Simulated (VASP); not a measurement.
# EuGe2 (P-3m1) in VASP: further runs

The runs below take EuGe2 through single point, with LDA.

Program: VASP 6.6.1. These are calculated values, not measurements. Logs are shortened: lines on timing, memory, paths and dates and some standing lists are left out, and cuts for length are marked.

**1. The cell of the first run**

The structure is trigonal, space group P-3m1 (No. 164). The conventional cell has a = 4.358 Å, b = 4.358 Å, c = 4.291 Å, α = 90.00°, β = 90.00°, γ = 120.00°. Eu (site symmetry -3m) has 12 Ge at 3.26 to 3.35 Å and 8 Eu at 4.29 to 4.36 Å within 4.4 Å. Within 3.4 Å of Ge (site symmetry 3m) lie 3 Ge at 2.52 Å and 6 Eu at 3.26 to 3.35 Å.

**2. Single point, LDA**

Input file INCAR:

```
SYSTEM = EuGe2
  PREC = Accurate
  ENCUT = 690
  EDIFF = 1E-6
  ISMEAR = -1
  SIGMA = 0.03
  LREAL = .FALSE.
  LASPH = .TRUE.
  NELM = 300
  ALGO = All
  ISIF = 2
  LWAVE = .FALSE.
  LCHARG = .FALSE.
  GGA = CA
  NBANDS = 30
  GGA_COMPAT = .FALSE.
  LMAXMIX = 6
  ISEARCH = 1
  KPAR = 4
```

Input file KPOINTS:

```
Automatic mesh
0
G
  8 8 7
  0 0 0
```

Input file POSCAR:

```
EuGe2
1.0
    4.3582518841      0.0000000000      0.0000000000
   -2.1791259420      3.7743568477      0.0000000000
    0.0000000000      0.0000000000      4.2906273300
Eu Ge
1 2
Direct
    0.0000000000      0.0000000000      0.0000000000
    0.6666666667      0.3333333333      0.5157329300
    0.3333333333      0.6666666667      0.4842670700
```

Potentials or basis: VASP PAW PBE potentials, release 64 (Eu, Ge_d).

The run is started by

```
cat potpaw_PBE.64/Eu/POTCAR potpaw_PBE.64/Ge_d/POTCAR > POTCAR
mpirun -np 4 vasp_std > vasp.out
```

OUTCAR:

```text
SYSTEM = EuGe2
   PREC = Accurate
   ENCUT = 690
   EDIFF = 1E-6
   ISMEAR = -1
   LREAL = .FALSE.
   LASPH = .TRUE.
   NELM = 300
   ISIF = 2
   GGA = CA

 ion  position               nearest neighbor table
   1  0.000  0.000  0.000-
   2  0.667  0.333  0.516-   3 2.52   3 2.52   3 2.52
   3  0.333  0.667  0.484-   2 2.52   2 2.52   2 2.52

  LATTYP: Found a hexagonal cell.
 ALAT       =     4.3582518841
 C/A-ratio  =     0.9844835599

  Lattice vectors:

 A1 = (   4.3582518841,   0.0000000000,   0.0000000000)
 A2 = (  -2.1791259420,   3.7743568477,   0.0000000000)
 A3 = (   0.0000000000,   0.0000000000,   4.2906273300)

Analysis of symmetry for initial positions (statically):
=====================================================================
 Subroutine PRICEL returns:
 Original cell was already a primitive cell.

 Routine SETGRP: Setting up the symmetry group for a
 hexagonal supercell.

 Subroutine GETGRP returns: Found 12 space group operations
 (whereof 12 operations were pure point group operations)
 out of a pool of 24 trial point group operations.

The static configuration has the point symmetry D_3d.

Analysis of symmetry for dynamics (positions and initial velocities):
=====================================================================
 Subroutine PRICEL returns:
 Original cell was already a primitive cell.

 Routine SETGRP: Setting up the symmetry group for a
 hexagonal supercell.

 Subroutine GETGRP returns: Found 12 space group operations
 (whereof 12 operations were pure point group operations)
 out of a pool of 24 trial point group operations.

The dynamic configuration has the point symmetry D_3d.

 Subroutine INISYM returns: Found 12 space group operations
 (whereof 12 operations are pure point group operations),
 and found     1 'primitive' translations

----------------------------------------------------------------------------------------

                                     Primitive cell

  volume of cell :      70.5791

  direct lattice vectors                    reciprocal lattice vectors
     4.358251884  0.000000000  0.000000000     0.229449795  0.132472901  0.000000000
    -2.179125942  3.774356848  0.000000000     0.000000000  0.264945801  0.000000000
     0.000000000  0.000000000  4.290627330     0.000000000  0.000000000  0.233066152

[... 80 lines left out ...]
   LNONCOLLINEAR =      F non collinear calculations
   LSORBIT =      F    spin-orbit coupling
   LASPH  =      T    aspherical Exc in radial PAW
   ENCUT  =  690.0 eV  50.71 Ry    7.12 a.u.   9.33  9.33  9.19*2*pi/ulx,y,z
   NELM   =    300;   NELMIN=  2; NELMDL= -5     # of ELM steps
   EDIFF  = 0.1E-05   stopping-criterion for ELM
   LREAL  =      F    real-space projection
   EDIFFG = 0.1E-04   stopping-criterion for IOM
   NSW    =      0    number of steps for IOM
   IBRION =     -1    ionic relax: 0-MD 1-quasi-New 2-CG
   NFREE  =      0    steps in history (QN), initial steepest desc. (CG)
   ISIF   =      2    stress and relaxation
   ISYM   =      2    0-nonsym 1-usesym 2-fastsym
   POTIM  = 0.5000    time-step for ionic-motion
   TEBEG  =    0.0;   TEEND  =   0.0 temperature during run
   PSTRESS=    0.0 pullay stress
   NELECT =      45.0000    total number of electrons
   NUPDOWN=      -1.0000    fix difference up-down
   EMIN   =  10.00;   EMAX   =-10.00  energy-range for DOS
   EFERMI =   0.00;   METHOD = LEGACY
   ISMEAR =    -1;   SIGMA  =   0.03  broadening in eV -4-tet -1-fermi 0-gaus
   EFERMI_NEDOS =   21; number of points for ismear=-14 and -15
   IALGO  =     58    algorithm
   IMIX   =      4    mixing-type and parameters
     AMIX     =   0.40;   BMIX     =  1.00
     AMIX_MAG =   1.60;   BMIX_MAG =  1.00
  volume/ion in A,a.u.               =      23.53       158.76
  Fermi-wavevector in a.u.,A,eV,Ry     =   1.409030  2.662681 27.012547  1.985366
  Thomas-Fermi vector in A             =   2.531128
   LORBIT       =      0    0 simple, 1 ext, 2 COOP (PROOUT), +10 PAW based schemes
   GGA     = CA    functional components
   LHFCALC =     F    Hartree Fock is set to
   AEXX    =    0.0000 exact exchange contribution
   IVDW    =     0    specifies the selected vdW correction
   LEPSILON=     F    determine dielectric tensor
   LRPA    =     F    only Hartree local field effects (RPA)
 non-spin polarized calculation
  energy-cutoff  :      690.00
  volume of cell :       70.58
 maximum number of plane-waves:      2925
 NGX is ok and might be reduce to    40
   NGX = 19   NGY = 19   NGZ = 19

 number of electron      45.0000003 magnetization

 Free energy of the ion-electron system (eV)
  ---------------------------------------------------
  ext. energy  EPLUGINS =         0.00000000
  ---------------------------------------------------
  free energy    TOTEN  =       -17.10267122 eV

  energy without entropy =      -16.91948935  energy(sigma->0) =      -17.01108028

 E-fermi :   4.5032     XC(G=0): -10.9017

 val. band max:        4.5028365957   @ k =   0.3750   0.2500   0.2857
 cond. band min:       4.5029551806   @ k =  -0.1250   0.3750   0.2857
 fundamental gap:      0.0001185848
 Fermi energy:         4.5032312153

 k-point     1 :       0.0000    0.0000    0.0000
  band No.  band energies     occupation
      1     -36.1142      2.00000
      2     -19.9208      2.00000
      3     -19.9208      2.00000
      4     -19.8646      2.00000
      5     -19.8466      2.00000
      6     -19.8466      2.00000
[... 781 lines left out ...]
     29       7.8511      0.00000
     30       8.0128      0.00000

 [... further k-points ...]

------------------------ aborting loop because EDIFF is reached ----------------------------------------

  FORCE on cell =-STRESS in cart. coord.  units (eV):
  Direction    XX          YY          ZZ          XY          YZ          ZX
  --------------------------------------------------------------------------------------
  -------------------------------------------------------------------------------------
  Total       -3.2675905     -3.2675905     -4.3688708     -0.0000000     -0.0000000      0.0000000
  in kB      -74.1757799    -74.1757799    -99.1753419     -0.0000000     -0.0000000      0.0000000
  external PRESSURE =     -82.5089673 kB  Pullay stress =       0.0000000 kB

 VOLUME and BASIS-vectors are now :
 -----------------------------------------------------------------------------
  energy-cutoff  :      690.00
  volume of cell :       70.58
      direct lattice vectors                 reciprocal lattice vectors
     4.358251884  0.000000000  0.000000000     0.229449795  0.132472901  0.000000000
    -2.179125942  3.774356848  0.000000000     0.000000000  0.264945801  0.000000000
     0.000000000  0.000000000  4.290627330     0.000000000  0.000000000  0.233066152

 POSITION                                       TOTAL-FORCE (eV/Angst)
 -----------------------------------------------------------------------------------
      0.00000      0.00000      0.00000        -0.000000      0.000000     -0.000000
      2.17913      1.25812      2.21282         0.000000     -0.000000      0.043291
     -0.00000      2.51624      2.07781        -0.000000      0.000000     -0.043291
 -----------------------------------------------------------------------------------
    total drift:                                0.000000     -0.000000     -0.000000

  FREE ENERGIE OF THE ION-ELECTRON SYSTEM (eV)
  ---------------------------------------------------
  free  energy   TOTEN  =       -17.1026712156 eV

  energy  without entropy=      -16.9194847750  energy(sigma->0) =      -17.01107800
```

It took 2.6 min on 4 MPI ranks of Intel Xeon 6975P-C (Granite Rapids), shared host; peak memory 0.47 GiB.

What came out:

```yaml
Free_energy: -17.1027 eV
Pressure: -8.3 GPa
Largest_force: 0.043 eV/Å
Band_gap_on_the_k_mesh: zero (an odd number of electrons rules out a gap without spin polarisation)
```

Forces on the atoms (eV/Å):
```
Eu   0.000  0.000  0.000
Ge   0.000  0.000  0.043
Ge   0.000  0.000 -0.043
```

Stress tensor (GPa, compression positive):
```
-7.42  0.00  0.00
 0.00 -7.42  0.00
 0.00  0.00 -9.92
```

Levels at points of the mesh, in eV from the Fermi level:
| k point | band 19 | band 20 | band 21 | band 22 | band 23 | band 24 | band 25 | band 26 |
| --- | --- | --- | --- | --- | --- | --- | --- | --- |
| (0.00, 0.00, 0.00) | -1.56 | -0.19 | -0.13 | -0.13 | -0.01 | -0.01 | 0.06 | 0.07 |
| (0.50, 0.00, 0.00) | -1.42 | -0.25 | -0.06 | -0.03 | 0.01 | 0.03 | 0.04 | 0.13 |

Caveat: the cell stands under tension; the PAW data sets were made with another functional, which shifts forces and pressure a little; spin-orbit coupling is left out, which moves the levels of the heavy elements; an odd number of electrons without spin polarisation forces a metal; a magnetic or distorted state may lie lower; semilocal functionals describe open f shells poorly, which spoils levels, moments and volumes. Spin polarisation is off, so any magnetic state and its effect on volume and gap are missing.

**3. Single point, LDA (15.53 Å³/atom)**

This run uses another cell than the first one, of 15.53 Å³/atom.

Input file INCAR:

```
SYSTEM = EuGe2
ALGO = All
EDIFF = 1E-6
ENCUT = 690
GGA = CA
GGA_COMPAT = .FALSE.
ISEARCH = 1
ISIF = 2
ISMEAR = -1
KPAR = 4
LASPH = .TRUE.
LCHARG = .TRUE.
LMAXMIX = 6
LREAL = .FALSE.
LVHAR = .TRUE.
LWAVE = .FALSE.
NBANDS = 30
NELM = 300
PREC = Accurate
SIGMA = 0.03
```

Input file KPOINTS:

```
k-points
0
G
  8 8 7
  0 0 0
```

Input file POSCAR:

```
EuGe2
1.0
    3.7945502209      0.0000000000      0.0000000000
   -1.8972751104      3.2861768872      0.0000000000
    0.0000000000      0.0000000000      3.7356723099
Eu Ge
1 2
Direct
    0.0000000000      0.0000000000      0.0000000000
    0.6666666667      0.3333333333      0.5157329300
    0.3333333333      0.6666666667      0.4842670700
```

Potentials or basis: VASP PAW PBE potentials, release 64 (Eu, Ge_d).

The run is started by

```
cat potpaw_PBE.64/Eu/POTCAR potpaw_PBE.64/Ge_d/POTCAR > POTCAR
mpirun -np 4 vasp_std > vasp.out
```

It took 73 s on 4 MPI ranks of Intel Xeon 6975P-C (Granite Rapids), shared host; peak memory 0.35 GiB.

The run converged. Its results:

```
Free energy            : -16.2947 eV
Pressure               : 34.8 GPa
Largest force          : 0.194 eV/Å
Band gap on the k mesh : zero (an odd number of electrons rules out a gap without spin polarisation)
```

Forces in eV/Å, atoms in the order of the input:
```
Eu   0.000  0.000  0.000
Ge   0.000  0.000  0.194
Ge   0.000  0.000 -0.194
```

Stress tensor (GPa, compression positive):
```
43.00  0.00  0.00
 0.00 43.00  0.00
 0.00  0.00 18.46
```

Levels at points of the mesh, in eV from the Fermi level:
| k point | band 20 | band 21 | band 22 | band 23 | band 24 | band 25 |
| --- | --- | --- | --- | --- | --- | --- |
| (0.00, 0.00, 0.00) | -1.33 | -0.28 | -0.28 | -0.03 | -0.03 | 0.15 |
| (0.50, 0.00, 0.00) | -0.52 | -0.15 | -0.08 | 0.03 | 0.08 | 0.10 |

Caveat: the stress differs along the axes, from 18 to 43 GPa; the PAW data sets were made with another functional, which shifts forces and pressure a little; spin-orbit coupling is left out, which moves the levels of the heavy elements; an odd number of electrons without spin polarisation forces a metal; a magnetic or distorted state may lie lower; semilocal functionals describe open f shells poorly, which spoils levels, moments and volumes. Spin polarisation is off, so any magnetic state and its effect on volume and gap are missing.

**4. Single point, LDA (21.64 Å³/atom)**

This run uses another cell than the first one, of 21.64 Å³/atom.

Input file INCAR:

```
SYSTEM = EuGe2
PREC = Accurate
ENCUT = 690
EDIFF = 1E-6
ISMEAR = -1
SIGMA = 0.03
LREAL = .False.
LASPH = .True.
NELM = 300
ALGO = All
ISIF = 2
LWAVE = .False.
LCHARG = .True.
GGA = CA
LVHAR = .True.
NBANDS = 30
GGA_COMPAT = .False.
LMAXMIX = 6
ISEARCH = 1
KPAR = 4
```

Input file KPOINTS:

```
regular mesh
0
Gamma
  8 8 7
  0 0 0
```

Input file POSCAR:

```
EuGe2
1.0
    4.2387870843      0.0000000000      0.0000000000
   -2.1193935422      3.6708972962      0.0000000000
    0.0000000000      0.0000000000      4.1730161986
Eu Ge
1 2
Direct
    0.0000000000      0.0000000000      0.0000000000
    0.6666666667      0.3333333333      0.5157329300
    0.3333333333      0.6666666667      0.4842670700
```

The run is started by

```
cat potpaw_PBE.64/Eu/POTCAR potpaw_PBE.64/Ge_d/POTCAR > POTCAR
mpirun -np 4 vasp_std > vasp.out
```

Wall time 2.7 min (4 MPI ranks of Intel Xeon Platinum 8259CL at 2.50GHz (Skylake/Cascade Lake), shared host); peak memory 0.43 GiB.

The run converged. Its results:

| Property | Result |
| --- | --- |
| Free energy | -17.3382 eV |
| Pressure | -5.0 GPa |
| Largest force | 0.079 eV/Å |
| Band gap on the k mesh | zero (an odd number of electrons rules out a gap without spin polarisation) |

Forces on the atoms (eV/Å):
```
Eu   0.000  0.000  0.000
Ge   0.000  0.000  0.079
Ge   0.000  0.000 -0.079
```

Stress tensor (GPa, compression positive):
```
-3.43  0.00  0.00
 0.00 -3.43  0.00
 0.00  0.00 -8.01
```

Levels at points of the mesh, in eV from the Fermi level:
| k point | band 19 | band 20 | band 21 | band 22 | band 23 | band 24 | band 25 | band 26 |
| --- | --- | --- | --- | --- | --- | --- | --- | --- |
| (0.00, 0.00, 0.00) | -1.66 | -0.36 | -0.15 | -0.15 | -0.01 | -0.01 | 0.07 | 0.13 |
| (0.50, 0.00, 0.00) | -1.60 | -0.29 | -0.07 | -0.04 | 0.02 | 0.04 | 0.05 | 0.16 |

Caveat: the cell stands under tension; the PAW data sets were made with another functional, which shifts forces and pressure a little; spin-orbit coupling is left out, which moves the levels of the heavy elements; an odd number of electrons without spin polarisation forces a metal; a magnetic or distorted state may lie lower; semilocal functionals describe open f shells poorly, which spoils levels, moments and volumes.

**5. Single point, LDA (25.88 Å³/atom)**

This run uses another cell than the first one, of 25.88 Å³/atom.

Input file INCAR:

```
SYSTEM = EuGe2
PREC = Accurate
ENCUT = 690
EDIFF = 1E-6
ISMEAR = -1
SIGMA = 0.03
LREAL = .FALSE.
LASPH = .TRUE.
NELM = 300
ALGO = All
ISIF = 2
LWAVE = .FALSE.
LCHARG = .TRUE.
GGA = CA
LVHAR = .TRUE.
NBANDS = 30
GGA_COMPAT = .FALSE.
LMAXMIX = 6
ISEARCH = 1
KPAR = 4
```

Input file KPOINTS:

```
Automatic mesh
0
G
  8 8 7
  0 0 0
```

Input file POSCAR:

```
EuGe2
1.0
    4.4989367581      0.0000000000      0.0000000000
   -2.2494683790      3.8961935225      0.0000000000
    0.0000000000      0.0000000000      4.4291292756
Eu Ge
1 2
Direct
    0.0000000000      0.0000000000      0.0000000000
    0.6666666667      0.3333333333      0.5157329300
    0.3333333333      0.6666666667      0.4842670700
```

The run is started by

```
cat potpaw_PBE.64/Eu/POTCAR potpaw_PBE.64/Ge_d/POTCAR > POTCAR
mpirun -np 4 vasp_std > vasp.out
```

Wall time 3 min (4 MPI ranks of Intel Xeon Platinum 8259CL at 2.50GHz (Skylake/Cascade Lake), shared host); peak memory 0.5 GiB.

Results (log left out):

- Free energy: -16.6896 eV
- Pressure: -10.4 GPa
- Largest force: 0.009 eV/Å
- Band gap on the k mesh: zero (an odd number of electrons rules out a gap without spin polarisation)

Forces in eV/Å, atoms in the order of the input:
```
Eu   0.000  0.000  0.000
Ge   0.000  0.000 -0.009
Ge   0.000  0.000  0.009
```

Stress tensor (GPa, compression positive):
```
-10.06   0.00   0.00
  0.00 -10.06   0.00
  0.00   0.00 -11.10
```

Levels at points of the mesh, in eV from the Fermi level:
| k point | band 19 | band 20 | band 21 | band 22 | band 23 | band 24 | band 25 | band 26 |
| --- | --- | --- | --- | --- | --- | --- | --- | --- |
| (0.00, 0.00, 0.00) | -1.45 | -0.11 | -0.11 | -0.04 | -0.01 | -0.01 | 0.04 | 0.05 |
| (0.50, 0.00, 0.00) | -1.23 | -0.21 | -0.05 | -0.03 | 0.01 | 0.02 | 0.03 | 0.11 |

Caveat: the cell stands under tension; the PAW data sets were made with another functional, which shifts forces and pressure a little; spin-orbit coupling is left out, which moves the levels of the heavy elements; an odd number of electrons without spin polarisation forces a metal; a magnetic or distorted state may lie lower; semilocal functionals describe open f shells poorly, which spoils levels, moments and volumes.

**6. Overview**

| cell | gap on the mesh (eV) | pressure (GPa) | largest force (eV/Å) |
| --- | --- | --- | --- |
| a = 4.358, b = 4.358, c = 4.291 Å, angles 90.0, 90.0, 120.0°, 3 atoms | none | -8.3 | 0.04 |
| a = 3.795, b = 3.795, c = 3.736 Å, angles 90.0, 90.0, 120.0°, 3 atoms | none | 34.8 | 0.19 |
| a = 4.239, b = 4.239, c = 4.173 Å, angles 90.0, 90.0, 120.0°, 3 atoms | none | -5.0 | 0.08 |
| a = 4.499, b = 4.499, c = 4.429 Å, angles 90.0, 90.0, 120.0°, 3 atoms | none | -10.4 | 0.01 |

Alike in all rows: task single point; level LDA; potentials or basis VASP PAW PBE potentials, release 64 (Eu, Ge_d); no spin polarisation; k mesh 8 × 8 × 7; cutoff (eV) 690; smearing fermi-dirac 0.03 eV.

Caveats: the PAW data sets were made with another functional, which shifts forces and pressure a little; spin-orbit coupling is left out, which moves the levels of the heavy elements; an odd number of electrons without spin polarisation forces a metal; a magnetic or distorted state may lie lower; semilocal functionals describe open f shells poorly, which spoils levels, moments and volumes; the cell stands under tension (at least some runs); the stress differs along the axes, from 18 to 43 GPa (at least some runs).

Total energies depend on the potentials used, so only differences within one code and one set of settings carry meaning.
